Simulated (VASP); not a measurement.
# CdPd (P4/mmm) in VASP: notebook

Runs on CdPd. Level: r2SCAN. Tasks: single point.

Everything below comes from runs of VASP 6.6.1. Logs are shortened: lines on timing, memory, paths and dates and some standing lists are left out, and cuts for length are marked.

## 1. The cell of the first run

It takes space group P4/mmm (No. 123, tetragonal). The conventional cell has a = 2.908 Å, b = 2.908 Å, c = 3.518 Å, α = 90.00°, β = 90.00°, γ = 90.00°. Within 3.6 Å of Cd (site symmetry 4/mmm) lie 8 Pd at 2.71 Å and 6 Cd at 2.91 to 3.52 Å. Pd (site symmetry 4/mmm) has 8 Cd at 2.71 Å and 6 Pd at 2.91 to 3.52 Å within 3.6 Å.

## 2. Single point, r2SCAN (14.87 Å³/atom)

File POSCAR:

```
CdPd
1.0
    2.9076587466      0.0000000000      0.0000000000
    0.0000000000      2.9076587466      0.0000000000
    0.0000000000      0.0000000000      3.5177864250
Cd Pd
1 1
Direct
    0.0000000000      0.0000000000      0.0000000000
    0.5000000000      0.5000000000      0.5000000000
```

File INCAR.step1:

```
SYSTEM = CdPd
ALGO = Normal
EDIFF = 1E-4
ENCUT = 520
GGA = PE
ISMEAR = 0
LASPH = .TRUE.
LCHARG = .FALSE.
LREAL = .FALSE.
LWAVE = .TRUE.
NBANDS = 18
NELM = 100
PREC = Accurate
SIGMA = 0.1
```

File INCAR.step2:

```
SYSTEM = CdPd
ALGO = Normal
EDIFF = 1E-7
ENCUT = 520
ISIF = 2
ISMEAR = 0
ISTART = 1
LASPH = .TRUE.
LCHARG = .TRUE.
LELF = .TRUE.
LMIXTAU = .TRUE.
LREAL = .FALSE.
LVHAR = .TRUE.
LWAVE = .FALSE.
METAGGA = R2SCAN
NBANDS = 18
NELM = 100
PREC = Accurate
SIGMA = 0.1
```

File KPOINTS:

```
k-points
0
G
  14 14 12
  0 0 0
```

Potentials or basis: VASP PAW PBE potentials, release 64 (Cd, Pd).

Started as:

```bash
cat potpaw_PBE.64/Cd/POTCAR potpaw_PBE.64/Pd/POTCAR > POTCAR
cp INCAR.step1 INCAR
mpirun -np 1 vasp_std > vasp.out
cp INCAR.step2 INCAR
mpirun -np 1 vasp_std > vasp.out
```

OUTCAR:

```text
SYSTEM = CdPd
   EDIFF = 1E-7
   ENCUT = 520
   ISIF = 2
   ISMEAR = 0
   ISTART = 1
   LASPH = .TRUE.
   LREAL = .FALSE.
   METAGGA = R2SCAN
   NELM = 100
   PREC = Accurate

 ion  position               nearest neighbor table
   1  0.000  0.000  0.000-   2 2.71   2 2.71   2 2.71   2 2.71   2 2.71   2 2.71   2 2.71   2 2.71

   2  0.500  0.500  0.500-   1 2.71   1 2.71   1 2.71   1 2.71   1 2.71   1 2.71   1 2.71   1 2.71

  LATTYP: Found a simple tetragonal cell.
 ALAT       =     2.9076587466
 C/A-ratio  =     1.2098346923

  Lattice vectors:

 A1 = (   2.9076587466,   0.0000000000,   0.0000000000)
 A2 = (   0.0000000000,   2.9076587466,   0.0000000000)
 A3 = (   0.0000000000,   0.0000000000,   3.5177864250)

Analysis of symmetry for initial positions (statically):
=====================================================================
 Subroutine PRICEL returns:
 Original cell was already a primitive cell.

 Routine SETGRP: Setting up the symmetry group for a
 simple tetragonal supercell.

 Subroutine GETGRP returns: Found 16 space group operations
 (whereof 16 operations were pure point group operations)
 out of a pool of 16 trial point group operations.

The static configuration has the point symmetry D_4h.

Analysis of symmetry for dynamics (positions and initial velocities):
=====================================================================
 Subroutine PRICEL returns:
 Original cell was already a primitive cell.

 Routine SETGRP: Setting up the symmetry group for a
 simple tetragonal supercell.

 Subroutine GETGRP returns: Found 16 space group operations
 (whereof 16 operations were pure point group operations)
 out of a pool of 16 trial point group operations.

The dynamic configuration has the point symmetry D_4h.

 Subroutine INISYM returns: Found 16 space group operations
 (whereof 16 operations are pure point group operations),
 and found     1 'primitive' translations

----------------------------------------------------------------------------------------

                                     Primitive cell

  volume of cell :      29.7411

  direct lattice vectors                    reciprocal lattice vectors
     2.907658747  0.000000000  0.000000000     0.343919313  0.000000000  0.000000000
     0.000000000  2.907658747  0.000000000     0.000000000  0.343919313  0.000000000
     0.000000000  0.000000000  3.517786425     0.000000000  0.000000000  0.284269674

  length of vectors
     2.907658747  2.907658747  3.517786425     0.343919313  0.343919313  0.284269674

  position of ions in fractional coordinates (direct lattice)
     0.000000000  0.000000000  0.000000000
     0.500000000  0.500000000  0.500000000

  ion indices of the primitive-cell ions
   primitive index   ion index
                 1           1
                 2           2

----------------------------------------------------------------------------------------

 KPOINTS: k-points

Automatic generation of k-mesh.
 Grid dimensions read from file:
 generate k-points for:   14   14   12

 Generating k-lattice:

  Cartesian coordinates                     Fractional coordinates (reciprocal lattice)
     0.024565665  0.000000000  0.000000000     0.071428571  0.000000000  0.000000000
     0.000000000  0.024565665  0.000000000     0.000000000  0.071428571  0.000000000
     0.000000000  0.000000000  0.023689139     0.000000000  0.000000000  0.083333333

  Length of vectors
     0.024565665  0.024565665  0.023689139

  Shift w.r.t. Gamma in fractional coordinates (k-lattice)
     0.000000000  0.000000000  0.000000000

 Subroutine IBZKPT returns following result:
 ===========================================

 Found    252 irreducible k-points:

 Following reciprocal coordinates:
            Coordinates               Weight
  0.000000  0.000000  0.000000      1.000000
  0.071429  0.000000  0.000000      4.000000
  0.142857  0.000000  0.000000      4.000000
  0.214286  0.000000  0.000000      4.000000
  0.285714  0.000000  0.000000      4.000000
  0.357143  0.000000  0.000000      4.000000
[... 16 lines left out ...]
  0.285714  0.214286  0.000000      8.000000
  0.357143  0.214286  0.000000      8.000000
 [... further k-points ...]
   k-points           NKPTS =    252   k-points in BZ     NKDIM =    252   number of bands    NBANDS=     18
   number of dos      NEDOS =    301   number of ions     NIONS =      2
   total plane-waves  NPLWV =  16128
   dimension x,y,z NGX =    24 NGY =   24 NGZ =   28
   dimension x,y,z NGXF=    48 NGYF=   48 NGZF=   56
   ions per type =               1   1
   NGX,Y,Z   is equivalent  to a cutoff of  13.72, 13.72, 13.23 a.u.
   NGXF,Y,Z  is equivalent  to a cutoff of  27.44, 27.44, 26.46 a.u.
 SYSTEM =  CdPd
   PREC   = accura    normal or accurate (medium, high low for compatibility)
   ISTART =      1    job   : 0-new  1-cont  2-samecut
   ICHARG =      0    charge: 1-file 2-atom 10-const
   ISPIN  =      1    spin polarized calculation?
   LNONCOLLINEAR =      F non collinear calculations
   LSORBIT =      F    spin-orbit coupling
   LASPH  =      T    aspherical Exc in radial PAW
   ENCUT  =  520.0 eV  38.22 Ry    6.18 a.u.   5.41  5.41  6.54*2*pi/ulx,y,z
   NELM   =    100;   NELMIN=  2; NELMDL=  0     # of ELM steps
   EDIFF  = 0.1E-06   stopping-criterion for ELM
   LREAL  =      F    real-space projection
   EDIFFG = 0.1E-05   stopping-criterion for IOM
   NSW    =      0    number of steps for IOM
   IBRION =     -1    ionic relax: 0-MD 1-quasi-New 2-CG
   NFREE  =      0    steps in history (QN), initial steepest desc. (CG)
   ISIF   =      2    stress and relaxation
   ISYM   =      2    0-nonsym 1-usesym 2-fastsym
   POTIM  = 0.5000    time-step for ionic-motion
   TEBEG  =    0.0;   TEEND  =   0.0 temperature during run
   PSTRESS=    0.0 pullay stress
   NELECT =      22.0000    total number of electrons
   NUPDOWN=      -1.0000    fix difference up-down
   EMIN   =  10.00;   EMAX   =-10.00  energy-range for DOS
   EFERMI =   0.00;   METHOD = LEGACY
   ISMEAR =     0;   SIGMA  =   0.10  broadening in eV -4-tet -1-fermi 0-gaus
   EFERMI_NEDOS =   21; number of points for ismear=-14 and -15
   IALGO  =     38    algorithm
   IMIX   =      4    mixing-type and parameters
     AMIX     =   0.40;   BMIX     =  1.00
     AMIX_MAG =   1.60;   BMIX_MAG =  1.00
  volume/ion in A,a.u.               =      14.87       100.35
  Fermi-wavevector in a.u.,A,eV,Ry     =   1.480575  2.797880 29.825345  2.192101
  Thomas-Fermi vector in A             =   2.594592
   LORBIT       =      0    0 simple, 1 ext, 2 COOP (PROOUT), +10 PAW based schemes
   METAGGA = R2SCAN    functional components
   LHFCALC =     F    Hartree Fock is set to
   AEXX    =    0.0000 exact exchange contribution
   IVDW    =     0    specifies the selected vdW correction
   LEPSILON=     F    determine dielectric tensor
   LRPA    =     F    only Hartree local field effects (RPA)
 non-spin polarized calculation
 Gauss-broadening in eV      SIGMA  =   0.10
  energy-cutoff  :      520.00
  volume of cell :       29.74
 maximum number of plane-waves:       821
 NGX is ok and might be reduce to    24
   NGX = 11   NGY = 11   NGZ = 13

 number of electron      21.9999995 magnetization

 Free energy of the ion-electron system (eV)
  ---------------------------------------------------
  ext. energy  EPLUGINS =         0.00000000
  ---------------------------------------------------
  free energy    TOTEN  =       -43.64162684 eV

  energy without entropy =      -43.64022751  energy(sigma->0) =      -43.64092718

 E-fermi :   7.8561     XC(G=0): -14.1288

 val. band max:        7.8214924797   @ k =   0.5000   0.1429   0.5000
 cond. band min:       7.8561698550   @ k =   0.5000   0.0000   0.2500
 fundamental gap:      0.0346773754
 Fermi energy:         7.8560998555

 k-point     1 :       0.0000    0.0000    0.0000
  band No.  band energies     occupation
      1      -2.7589      2.00000
      2      -2.6083      2.00000
      3      -2.0103      2.00000
      4      -1.3779      2.00000
      5      -1.3779      2.00000
      6      -1.0298      2.00000
[... 10 lines left out ...]
     17      24.9794      0.00000
     18      25.1435      0.00000

 k-point     2 :       0.0714    0.0000    0.0000
  band No.  band energies     occupation
      1      -2.7201      2.00000
      2      -2.5500      2.00000
      3      -1.9168      2.00000
      4      -1.4041      2.00000
      5      -1.3661      2.00000
      6      -1.0539      2.00000
[... 10 lines left out ...]
     17      25.2210      0.00000
     18      25.6922      0.00000

 k-point     3 :       0.1429    0.0000    0.0000
  band No.  band energies     occupation
      1      -2.6376      2.00000
      2      -2.3778      2.00000
      3      -1.6172      2.00000
      4      -1.4768      2.00000
      5      -1.3327      2.00000
      6      -1.1206      2.00000
[... 10 lines left out ...]
     17      25.3515      0.00000
     18      26.7183      0.00000

 k-point     4 :       0.2143    0.0000    0.0000
  band No.  band energies     occupation
      1      -2.5388      2.00000
      2      -2.1429      2.00000
      3      -1.5800      2.00000
      4      -1.2837      2.00000
      5      -1.2156      2.00000
      6      -1.0832      2.00000
[... 375 lines left out ...]
      4      -1.6895      2.00000
      5      -1.4625      2.00000
      6       0.0362      2.00000
[... 10 lines left out ...]
     17      25.0554      0.00000
     18      26.3270      0.00000

 k-point    23 :       0.2857    0.2143    0.0000
  band No.  band energies     occupation
      1      -2.0162      2.00000
      2      -1.8291      2.00000
      3      -1.8231      2.00000
      4      -1.7594      2.00000
      5      -1.5339      2.00000
      6       0.7474      2.00000
[... 10 lines left out ...]
     17      23.9471      0.00000
     18      24.8349      0.00000

 k-point    24 :       0.3571    0.2143    0.0000
  band No.  band energies     occupation
      1      -2.0403      2.00000
      2      -1.9272      2.00000
      3      -1.8796      2.00000
      4      -1.5875      2.00000
      5      -1.5443      2.00000
      6       1.5958      2.00000
[... 10 lines left out ...]
     17      22.6280      0.00000
     18      23.1836      0.00000

 [... further k-points ...]

------------------------ aborting loop because EDIFF is reached ----------------------------------------

  FORCE on cell =-STRESS in cart. coord.  units (eV):
  Direction    XX          YY          ZZ          XY          YZ          ZX
  --------------------------------------------------------------------------------------
  -------------------------------------------------------------------------------------
  Total        4.6843094      4.6843094      4.7733617      0.0000000      0.0000000      0.0000000
  in kB      252.3479702    252.3479702    257.1452976      0.0000000      0.0000000      0.0000000
  external PRESSURE =     253.9470794 kB  Pullay stress =       0.0000000 kB

 VOLUME and BASIS-vectors are now :
 -----------------------------------------------------------------------------
  energy-cutoff  :      520.00
  volume of cell :       29.74
      direct lattice vectors                 reciprocal lattice vectors
     2.907658747  0.000000000  0.000000000     0.343919313  0.000000000  0.000000000
     0.000000000  2.907658747  0.000000000     0.000000000  0.343919313  0.000000000
     0.000000000  0.000000000  3.517786425     0.000000000  0.000000000  0.284269674

 POSITION                                       TOTAL-FORCE (eV/Angst)
 -----------------------------------------------------------------------------------
      0.00000      0.00000      0.00000         0.000000      0.000000      0.000000
      1.45383      1.45383      1.75889         0.000000      0.000000      0.000000
 -----------------------------------------------------------------------------------
    total drift:                                0.000000      0.000000     -0.000000

  FREE ENERGIE OF THE ION-ELECTRON SYSTEM (eV)
  ---------------------------------------------------
  free  energy   TOTEN  =       -43.6416268414 eV

  energy  without entropy=      -43.6402275111  energy(sigma->0) =      -43.64092718
```

Run time: 4.1 min. Hardware: 1 thread of Intel Xeon Platinum 8375C at 2.90GHz (Ice Lake), shared host; peak memory 0.26 GiB.

What came out:

- Free energy: -43.6416 eV
- Pressure: 25.4 GPa
- Band gap on the k mesh: zero (bands 11 and 12 overlap by 6.98 eV)

Caveat: the cell stands under pressure; the PAW data sets were made with another functional, which shifts forces and pressure a little.

## 3. Single point, r2SCAN (15.38 Å³/atom)

This run uses another cell than the first one, of 15.38 Å³/atom.

File POSCAR:

```
CdPd
1.0
    2.9423208769      0.0000000000      0.0000000000
    0.0000000000      2.9423208769      0.0000000000
    0.0000000000      0.0000000000      3.5525074052
Cd Pd
1 1
Direct
    0.0000000000      0.0000000000      0.0000000000
    0.5000000000      0.5000000000      0.5000000000
```

File INCAR.step1:

```
  PREC = Accurate
  ENCUT = 520
  ISMEAR = 0
  SIGMA = 0.1
  LREAL = False
  LASPH = True
  NELM = 80
  NBANDS = 18
  GGA = PE
  ALGO = Normal
  EDIFF = 1E-4
  LWAVE = True
  LCHARG = False
```

File INCAR.step2:

```
  PREC = Accurate
  ENCUT = 520
  EDIFF = 1E-6
  ISMEAR = 0
  SIGMA = 0.1
  LREAL = False
  LASPH = True
  NELM = 80
  ALGO = Normal
  ISIF = 2
  LWAVE = False
  LCHARG = False
  METAGGA = R2SCAN
  LMIXTAU = True
  NBANDS = 18
  ISTART = 1
```

File KPOINTS:

```
regular mesh
0
Gamma
  14 14 12
```

Potentials or basis: VASP PAW PBE potentials, release 64 (Cd, Pd).

Started as:

```bash
cat potpaw_PBE.64/Cd/POTCAR potpaw_PBE.64/Pd/POTCAR > POTCAR
cp INCAR.step1 INCAR
mpirun -np 1 vasp_std > vasp.out
cp INCAR.step2 INCAR
mpirun -np 1 vasp_std > vasp.out
```

Wall time 3.5 min (1 thread of Intel Xeon Platinum 8375C at 2.90GHz (Ice Lake), shared host); peak memory 0.27 GiB.

Results (log left out):

| Property | Result |
| --- | --- |
| Free energy | -43.7766 eV |
| Pressure | 17.5 GPa |
| Band gap on the k mesh | zero (bands 11 and 12 overlap by 6.75 eV) |

Stress tensor (GPa, compression positive):
```
17.34  0.00  0.00
 0.00 17.34  0.00
 0.00  0.00 17.81
```

Levels at points of the mesh, in eV from the Fermi level:
| k point | band 7 | band 8 | band 9 | band 10 | band 11 | band 12 | band 13 | band 14 | band 15 | band 16 |
| --- | --- | --- | --- | --- | --- | --- | --- | --- | --- | --- |
| (0.00, 0.00, 0.00) | -4.20 | -3.73 | -2.08 | -2.08 | -1.78 | 3.23 | 9.05 | 9.05 | 10.28 | 15.96 |
| (0.50, 0.00, 0.00) | -4.17 | -4.10 | -3.67 | -2.97 | -2.35 | 0.27 | 11.04 | 11.11 | 11.58 | 13.06 |
| (0.50, 0.50, 0.00) | -2.63 | -2.56 | -2.56 | -1.02 | -0.16 | -0.16 | 5.69 | 6.19 | 11.52 | 12.29 |
| (0.00, 0.00, 0.50) | -5.87 | -4.54 | -2.87 | -2.87 | -2.10 | -1.90 | 14.38 | 14.38 | 14.62 | 15.06 |
| (0.50, 0.00, 0.50) | -3.79 | -2.37 | -2.10 | -1.78 | -1.68 | -1.01 | 3.85 | 4.32 | 14.97 | 15.35 |
| (0.50, 0.50, 0.50) | -4.83 | -4.83 | -2.01 | -1.01 | 4.70 | 6.04 | 6.04 | 6.27 | 6.27 | 6.57 |

Caveat: the cell stands under pressure; the PAW data sets were made with another functional, which shifts forces and pressure a little.

The gap in the log of VASP goes by the Fermi energy; the results here count the filled bands.